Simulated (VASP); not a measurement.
# BePd (P4mm) in VASP: further runs

Runs on BePd. Level: r2SCAN. Tasks: single point.

Program: VASP 6.6.1. These are calculated values, not measurements. Logs are shortened: lines on timing, memory, paths and dates and some standing lists are left out, and cuts for length are marked.

## (1) The cell of the first run

It takes space group P4mm (No. 99, tetragonal). Conventional cell: a = 2.813 Å, b = 2.813 Å, c = 2.813 Å, α = 90.00°, β = 90.00°, γ = 90.00°. Be (site symmetry 4mm) has 8 Pd at 2.33 to 2.56 Å and 6 Be at 2.81 Å within 3.1 Å. Pd (site symmetry 4mm) has 8 Be at 2.33 to 2.56 Å and 6 Pd at 2.81 Å within 3.1 Å.

## (2) Single point, r2SCAN (all Pd atoms moved -0.200 Å, as atom 2 along Cartesian [1 0 0])

File POSCAR:

```
BePd
1.0
    2.8130000000      0.0000000000      0.0000000000
    0.0000000000      2.8130000000      0.0000000000
    0.0000000000      0.0000000000      2.8130000000
Be Pd
1 1
Direct
    0.0000000000      0.0000000000      0.0000000000
    0.4289015286      0.5000000000      0.5000000000
```

File INCAR.step1:

```
SYSTEM = BePd
  ALGO = Normal
  EDIFF = 1E-4
  ENCUT = 520
  GGA = PE
  ISMEAR = 0
  LASPH = .True.
  LCHARG = .False.
  LREAL = .False.
  LWAVE = .True.
  NBANDS = 13
  NELM = 100
  PREC = Accurate
  SIGMA = 0.15
```

File INCAR.step2:

```
SYSTEM = BePd
  ALGO = Normal
  EDIFF = 1E-6
  ENCUT = 520
  ISIF = 2
  ISMEAR = 0
  ISTART = 1
  LASPH = .True.
  LCHARG = .False.
  LMIXTAU = .True.
  LREAL = .False.
  LWAVE = .False.
  METAGGA = R2SCAN
  NBANDS = 13
  NELM = 100
  PREC = Accurate
  SIGMA = 0.15
```

File KPOINTS:

```
k-points
0
Gamma
  16 16 16
  0 0 0
```

Potentials or basis: VASP PAW PBE potentials, release 64 (Be, Pd).

Run with:

```sh
$ cat potpaw_PBE.64/Be/POTCAR potpaw_PBE.64/Pd/POTCAR > POTCAR
$ cp INCAR.step1 INCAR
$ mpirun -np 1 vasp_std > vasp.out
$ cp INCAR.step2 INCAR
$ mpirun -np 1 vasp_std > vasp.out
```

OUTCAR:

```text
SYSTEM = BePd
   EDIFF = 1E-6
   ENCUT = 520
   ISIF = 2
   ISMEAR = 0
   ISTART = 1
   LASPH = .True.
   LREAL = .False.
   METAGGA = R2SCAN
   NELM = 100
   PREC = Accurate

 ion  position               nearest neighbor table
   1  0.000  0.000  0.000-   2 2.33   2 2.33   2 2.33   2 2.33   2 2.56   2 2.56   2 2.56   2 2.56

   2  0.429  0.500  0.500-   1 2.33   1 2.33   1 2.33   1 2.33   1 2.56   1 2.56   1 2.56   1 2.56

  LATTYP: Found a simple cubic cell.
 ALAT       =     2.8130000000

  Lattice vectors:

 A1 = (   2.8130000000,   0.0000000000,   0.0000000000)
 A2 = (   0.0000000000,   2.8130000000,   0.0000000000)
 A3 = (   0.0000000000,   0.0000000000,   2.8130000000)

Analysis of symmetry for initial positions (statically):
=====================================================================
 Subroutine PRICEL returns:
 Original cell was already a primitive cell.

 Routine SETGRP: Setting up the symmetry group for a
 simple cubic supercell.

 Subroutine GETGRP returns: Found  8 space group operations
 (whereof  8 operations were pure point group operations)
 out of a pool of 48 trial point group operations.

The static configuration has the point symmetry C_4v.

Analysis of symmetry for dynamics (positions and initial velocities):
=====================================================================
 Subroutine PRICEL returns:
 Original cell was already a primitive cell.

 Routine SETGRP: Setting up the symmetry group for a
 simple cubic supercell.

 Subroutine GETGRP returns: Found  8 space group operations
 (whereof  8 operations were pure point group operations)
 out of a pool of 48 trial point group operations.

The dynamic configuration has the point symmetry C_4v.

 Subroutine INISYM returns: Found  8 space group operations
 (whereof  8 operations are pure point group operations),
 and found     1 'primitive' translations

----------------------------------------------------------------------------------------

                                     Primitive cell

  volume of cell :      22.2592

  direct lattice vectors                    reciprocal lattice vectors
     2.813000000  0.000000000  0.000000000     0.355492357  0.000000000  0.000000000
     0.000000000  2.813000000  0.000000000     0.000000000  0.355492357  0.000000000
     0.000000000  0.000000000  2.813000000     0.000000000  0.000000000  0.355492357

  length of vectors
     2.813000000  2.813000000  2.813000000     0.355492357  0.355492357  0.355492357

[... 90 lines left out ...]
   PSTRESS=    0.0 pullay stress
   NELECT =      12.0000    total number of electrons
   NUPDOWN=      -1.0000    fix difference up-down
   EMIN   =  10.00;   EMAX   =-10.00  energy-range for DOS
   EFERMI =   0.00;   METHOD = LEGACY
   ISMEAR =     0;   SIGMA  =   0.15  broadening in eV -4-tet -1-fermi 0-gaus
   EFERMI_NEDOS =   21; number of points for ismear=-14 and -15
   IALGO  =     38    algorithm
   IMIX   =      4    mixing-type and parameters
     AMIX     =   0.40;   BMIX     =  1.00
     AMIX_MAG =   1.60;   BMIX_MAG =  1.00
  volume/ion in A,a.u.               =      11.13        75.11
  Fermi-wavevector in a.u.,A,eV,Ry     =   1.332393  2.517857 24.154012  1.775270
  Thomas-Fermi vector in A             =   2.461331
   LORBIT       =      0    0 simple, 1 ext, 2 COOP (PROOUT), +10 PAW based schemes
   METAGGA = R2SCAN    functional components
   LHFCALC =     F    Hartree Fock is set to
   AEXX    =    0.0000 exact exchange contribution
   IVDW    =     0    specifies the selected vdW correction
   LEPSILON=     F    determine dielectric tensor
   LRPA    =     F    only Hartree local field effects (RPA)
 non-spin polarized calculation
 Gauss-broadening in eV      SIGMA  =   0.15
  energy-cutoff  :      520.00
  volume of cell :       22.26
 maximum number of plane-waves:       624
 NGX is ok and might be reduce to    24
   NGX = 11   NGY = 11   NGZ = 11

 number of electron      12.0000001 magnetization

 Free energy of the ion-electron system (eV)
  ---------------------------------------------------
  ext. energy  EPLUGINS =         0.00000000
  ---------------------------------------------------
  free energy    TOTEN  =       -28.37603141 eV

  energy without entropy =      -28.36733532  energy(sigma->0) =      -28.37168336

 E-fermi :   9.8442     XC(G=0): -13.4416

 val. band max:        9.8401936065   @ k =   0.5000   0.1875   0.0625
 cond. band min:       9.8462060154   @ k =   0.2500   0.1250   0.5000
 fundamental gap:      0.0060124088
 Fermi energy:         9.8442339889

 k-point     1 :       0.0000    0.0000    0.0000
  band No.  band energies     occupation
      1      -0.4060      2.00000
      2       3.9292      2.00000
      3       3.9421      2.00000
      4       7.2932      2.00000
      5       7.3089      2.00000
      6       7.3089      2.00000
      7      15.7435      0.00000
      8      15.7435      0.00000
      9      16.0657      0.00000
     10      24.1656      0.00000
     11      24.6772      0.00000
     12      27.4556      0.00000
     13      30.7614      0.00000
[... 354 lines left out ...]
  band No.  band energies     occupation
      1       0.3639      2.00000
      2       4.1277      2.00000
      3       4.2962      2.00000
      4       6.6123      2.00000
      5       6.7770      2.00000
      6       7.3035      2.00000
      7      13.5287      0.00000
      8      16.6198      0.00000
      9      17.3814      0.00000
     10      23.5783      0.00000
     11      26.0420      0.00000
     12      28.4412      0.00000
     13      30.7202      0.00000

 [... further k-points ...]

------------------------ aborting loop because EDIFF is reached ----------------------------------------

  FORCE on cell =-STRESS in cart. coord.  units (eV):
  Direction    XX          YY          ZZ          XY          YZ          ZX
  --------------------------------------------------------------------------------------
  -------------------------------------------------------------------------------------
  Total        0.1363920      0.4950647      0.4950647      0.0000000      0.0000000     -0.0000000
  in kB        9.8172594     35.6339010     35.6339010      0.0000000      0.0000000     -0.0000000
  external PRESSURE =      27.0283538 kB  Pullay stress =       0.0000000 kB

 VOLUME and BASIS-vectors are now :
 -----------------------------------------------------------------------------
  energy-cutoff  :      520.00
  volume of cell :       22.26
      direct lattice vectors                 reciprocal lattice vectors
     2.813000000  0.000000000  0.000000000     0.355492357  0.000000000  0.000000000
     0.000000000  2.813000000  0.000000000     0.000000000  0.355492357  0.000000000
     0.000000000  0.000000000  2.813000000     0.000000000  0.000000000  0.355492357

 POSITION                                       TOTAL-FORCE (eV/Angst)
 -----------------------------------------------------------------------------------
      0.00000      0.00000      0.00000        -0.874211     -0.000000      0.000000
      1.20650      1.40650      1.40650         0.874211      0.000000     -0.000000
 -----------------------------------------------------------------------------------
    total drift:                                0.000175      0.000000     -0.000001

  FREE ENERGIE OF THE ION-ELECTRON SYSTEM (eV)
  ---------------------------------------------------
  free  energy   TOTEN  =       -28.3760314100 eV

  energy  without entropy=      -28.3673353196  energy(sigma->0) =      -28.37168336
```

OSZICAR.step1:

```text
N       E                     dE             d eps       ncg     rms          rms(c)
DAV:   1     0.483060309711E+02    0.48306E+02   -0.62982E+03 10562   0.877E+02
DAV:   2    -0.994780458458E+01   -0.58254E+02   -0.54570E+02 12635   0.188E+02
DAV:   3    -0.109828050783E+02   -0.10350E+01   -0.10331E+01 12900   0.253E+01
DAV:   4    -0.109893553874E+02   -0.65503E-02   -0.65497E-02 12858   0.230E+00
DAV:   5    -0.109894852999E+02   -0.12991E-03   -0.12991E-03 13064   0.315E-01    0.998E+00
DAV:   6    -0.101803743142E+02    0.80911E+00   -0.72097E+00 11955   0.199E+01    0.325E+00
DAV:   7    -0.100760963640E+02    0.10428E+00   -0.53864E-01 11415   0.599E+00    0.180E+00
DAV:   8    -0.100601448655E+02    0.15951E-01   -0.80955E-03 12965   0.584E-01    0.470E-01
DAV:   9    -0.100589152023E+02    0.12297E-02   -0.11746E-03 12920   0.218E-01    0.294E-02
DAV:  10    -0.100589011528E+02    0.14050E-04   -0.94580E-05  7145   0.636E-02
   1 F= -.10058901E+02 E0= -.10054315E+02  d E =-.917216E-02
```

It took 5.7 min on 1 thread of Intel Xeon 8259CL, shared host; peak memory 0.25 GiB.

What came out:

- Free energy: -28.3760 eV
- Pressure: 2.7 GPa
- Largest force: 0.874 eV/Å
- Band gap on the k mesh: zero (bands 6 and 7 overlap by 6.17 eV)

Forces on the atoms (eV/Å):
```
Be  -0.874  0.000  0.000
Pd   0.874  0.000  0.000
```

Levels at points of the mesh, in eV from the Fermi level:
| k point | band 2 | band 3 | band 4 | band 5 | band 6 | band 7 | band 8 | band 9 | band 10 | band 11 |
| --- | --- | --- | --- | --- | --- | --- | --- | --- | --- | --- |
| (0.00, 0.00, 0.00) | -5.92 | -5.90 | -2.55 | -2.54 | -2.54 | 5.90 | 5.90 | 6.22 | 14.32 | 14.83 |
| (0.50, 0.00, 0.00) | -5.39 | -5.04 | -4.10 | -4.10 | -2.40 | 0.04 | 10.84 | 10.84 | 11.94 | 15.68 |
| (0.00, 0.50, 0.00) | -5.36 | -5.08 | -4.18 | -4.02 | -2.37 | -0.06 | 9.88 | 11.13 | 12.89 | 15.03 |
| (0.50, 0.50, 0.00) | -5.22 | -3.66 | -3.56 | -1.93 | -1.81 | -1.41 | 5.72 | 6.16 | 9.77 | 16.84 |
| (0.00, 0.50, 0.50) | -5.07 | -3.70 | -3.70 | -1.80 | -1.80 | -1.42 | 5.77 | 6.16 | 10.08 | 16.92 |
| (0.50, 0.50, 0.50) | -6.75 | -6.75 | -1.34 | -1.33 | 4.75 | 5.35 | 5.35 | 5.99 | 7.61 | 7.68 |

Caveat: the cell differs from its parent crystal (all Pd atoms moved -0.200 Å, as atom 2 along Cartesian [1 0 0]); the PAW data sets were made with another functional, which shifts forces and pressure a little.

## (3) Single point, r2SCAN (all Pd atoms moved +0.150 Å, as atom 2 along Cartesian [1 0 0])

Edit POSCAR of step 2 so:

```diff
@@ -9,2 +9,2 @@
     0.0000000000      0.0000000000      0.0000000000
-    0.4289015286      0.5000000000      0.5000000000
+    0.5533238535      0.5000000000      0.5000000000
```

File INCAR.step1:

```
PREC = Accurate
ENCUT = 520
ISMEAR = 0
SIGMA = 0.15
LREAL = F
LASPH = T
NELM = 100
NBANDS = 13
GGA = PE
ALGO = Normal
EDIFF = 1E-4
LWAVE = T
LCHARG = F
```

File INCAR.step2:

```
PREC = Accurate
ENCUT = 520
EDIFF = 1E-6
ISMEAR = 0
SIGMA = 0.15
LREAL = F
LASPH = T
NELM = 100
ALGO = Normal
ISIF = 2
LWAVE = F
LCHARG = F
METAGGA = R2SCAN
LMIXTAU = T
NBANDS = 13
ISTART = 1
```

File KPOINTS:

```
Automatic mesh
0
Gamma
  16 16 16
```

Potentials or basis: VASP PAW PBE potentials, release 64 (Be, Pd).

Run with:

```sh
$ cat potpaw_PBE.64/Be/POTCAR potpaw_PBE.64/Pd/POTCAR > POTCAR
$ cp INCAR.step1 INCAR
$ mpirun -np 1 vasp_std > vasp.out
$ cp INCAR.step2 INCAR
$ mpirun -np 1 vasp_std > vasp.out
```

It took 5.7 min on 1 thread of Intel Xeon 8259CL, shared host; peak memory 0.25 GiB.

It converged, with:

```yaml
Free_energy: -28.4143 eV
Pressure: 1.7 GPa
Largest_force: 0.656 eV/Å
Band_gap_on_the_k_mesh: zero (bands 6 and 7 overlap by 6.30 eV)
```

Forces in eV/Å, atoms in the order of the input:
```
Be   0.656  0.000  0.000
Pd  -0.656  0.000  0.000
```

Stress tensor (GPa, compression positive):
```
0.73 0.00 0.00
0.00 2.19 0.00
0.00 0.00 2.19
```

Levels at points of the mesh, in eV from the Fermi level:
| k point | band 4 | band 5 | band 6 | band 7 | band 8 | band 9 |
| --- | --- | --- | --- | --- | --- | --- |
| (0.00, 0.00, 0.00) | -2.52 | -2.51 | -2.51 | 5.89 | 5.89 | 6.07 |
| (0.50, 0.00, 0.00) | -4.10 | -4.10 | -2.38 | 0.02 | 10.94 | 10.94 |
| (0.00, 0.50, 0.00) | -4.14 | -4.05 | -2.36 | -0.05 | 10.23 | 11.10 |
| (0.50, 0.50, 0.00) | -3.55 | -1.94 | -1.87 | -1.40 | 5.75 | 6.22 |
| (0.00, 0.50, 0.50) | -3.64 | -1.87 | -1.87 | -1.40 | 5.78 | 6.21 |
| (0.50, 0.50, 0.50) | -1.33 | -1.32 | 4.90 | 5.56 | 5.56 | 5.96 |

Caveat: the cell differs from its parent crystal (all Pd atoms moved +0.150 Å, as atom 2 along Cartesian [1 0 0]); the PAW data sets were made with another functional, which shifts forces and pressure a little.

## (4) Single point, r2SCAN (all Pd atoms moved +0.175 Å, as atom 2 along Cartesian [1 0 0])

Edit POSCAR of step 3 so:

```diff
@@ -9,2 +9,2 @@
     0.0000000000      0.0000000000      0.0000000000
-    0.5533238535      0.5000000000      0.5000000000
+    0.5622111625      0.5000000000      0.5000000000
```

File INCAR.step1:

```
PREC = Accurate
ENCUT = 520
ISMEAR = 0
SIGMA = 0.15
LREAL = False
LASPH = True
NELM = 80
NBANDS = 13
GGA = PE
ALGO = Normal
EDIFF = 1E-4
LWAVE = True
LCHARG = False
```

File INCAR.step2:

```
PREC = Accurate
ENCUT = 520
EDIFF = 1E-6
ISMEAR = 0
SIGMA = 0.15
LREAL = False
LASPH = True
NELM = 80
ALGO = Normal
ISIF = 2
LWAVE = False
LCHARG = False
METAGGA = R2SCAN
LMIXTAU = True
NBANDS = 13
ISTART = 1
```

KPOINTS is that of step 3.

Run with:

```sh
$ cat potpaw_PBE.64/Be/POTCAR potpaw_PBE.64/Pd/POTCAR > POTCAR
$ cp INCAR.step1 INCAR
$ mpirun -np 1 vasp_std > vasp.out
$ cp INCAR.step2 INCAR
$ mpirun -np 1 vasp_std > vasp.out
```

It took 4.8 min on 1 thread of Intel Xeon 8259CL, shared host; peak memory 0.25 GiB.

Results (log left out):

```
Free energy            : -28.3965 eV
Pressure               : 2.2 GPa
Largest force          : 0.765 eV/Å
Band gap on the k mesh : zero (bands 6 and 7 overlap by 6.23 eV)
```

Forces in eV/Å, atoms in the order of the input:
```
Be   0.765  0.000  0.000
Pd  -0.765  0.000  0.000
```

Stress tensor (GPa, compression positive):
```
0.84 0.00 0.00
0.00 2.83 0.00
0.00 0.00 2.83
```

Levels at points of the mesh, in eV from the Fermi level:
```csv
k point,band 2,band 3,band 4,band 5,band 6,band 7,band 8,band 9,band 10,band 11
"(0.00, 0.00, 0.00)",-5.90,-5.89,-2.54,-2.52,-2.52,5.89,5.89,6.14,14.43,14.81
"(0.50, 0.00, 0.00)",-5.37,-5.04,-4.10,-4.10,-2.39,0.03,10.89,10.89,11.92,15.62
"(0.00, 0.50, 0.00)",-5.35,-5.08,-4.16,-4.04,-2.36,-0.05,10.05,11.12,12.75,15.11
"(0.50, 0.50, 0.00)",-5.18,-3.63,-3.56,-1.94,-1.84,-1.40,5.73,6.19,9.74,16.84
"(0.00, 0.50, 0.50)",-5.07,-3.67,-3.67,-1.84,-1.84,-1.41,5.78,6.19,9.98,16.89
"(0.50, 0.50, 0.50)",-6.75,-6.75,-1.33,-1.32,4.83,5.46,5.46,5.97,7.50,7.57
```

Caveat: the cell differs from its parent crystal (all Pd atoms moved +0.175 Å, as atom 2 along Cartesian [1 0 0]); the PAW data sets were made with another functional, which shifts forces and pressure a little.

## (5) The runs side by side

| cell | gap on the mesh (eV) | pressure (GPa) | largest force (eV/Å) |
| --- | --- | --- | --- |
| as given, atomic positions A | none | 2.7 | 0.87 |
| as given, atomic positions B | none | 1.7 | 0.66 |
| as given, atomic positions C | none | 2.2 | 0.77 |

Alike in all rows: task single point; level r2SCAN; potentials or basis VASP PAW PBE potentials, release 64 (Be, Pd); no spin polarisation; k mesh 16 × 16 × 16; cutoff (eV) 520; smearing gaussian 0.15 eV.

Caveats: the PAW data sets were made with another functional, which shifts forces and pressure a little.

Absolute energies hang on the potentials; compare differences alone.
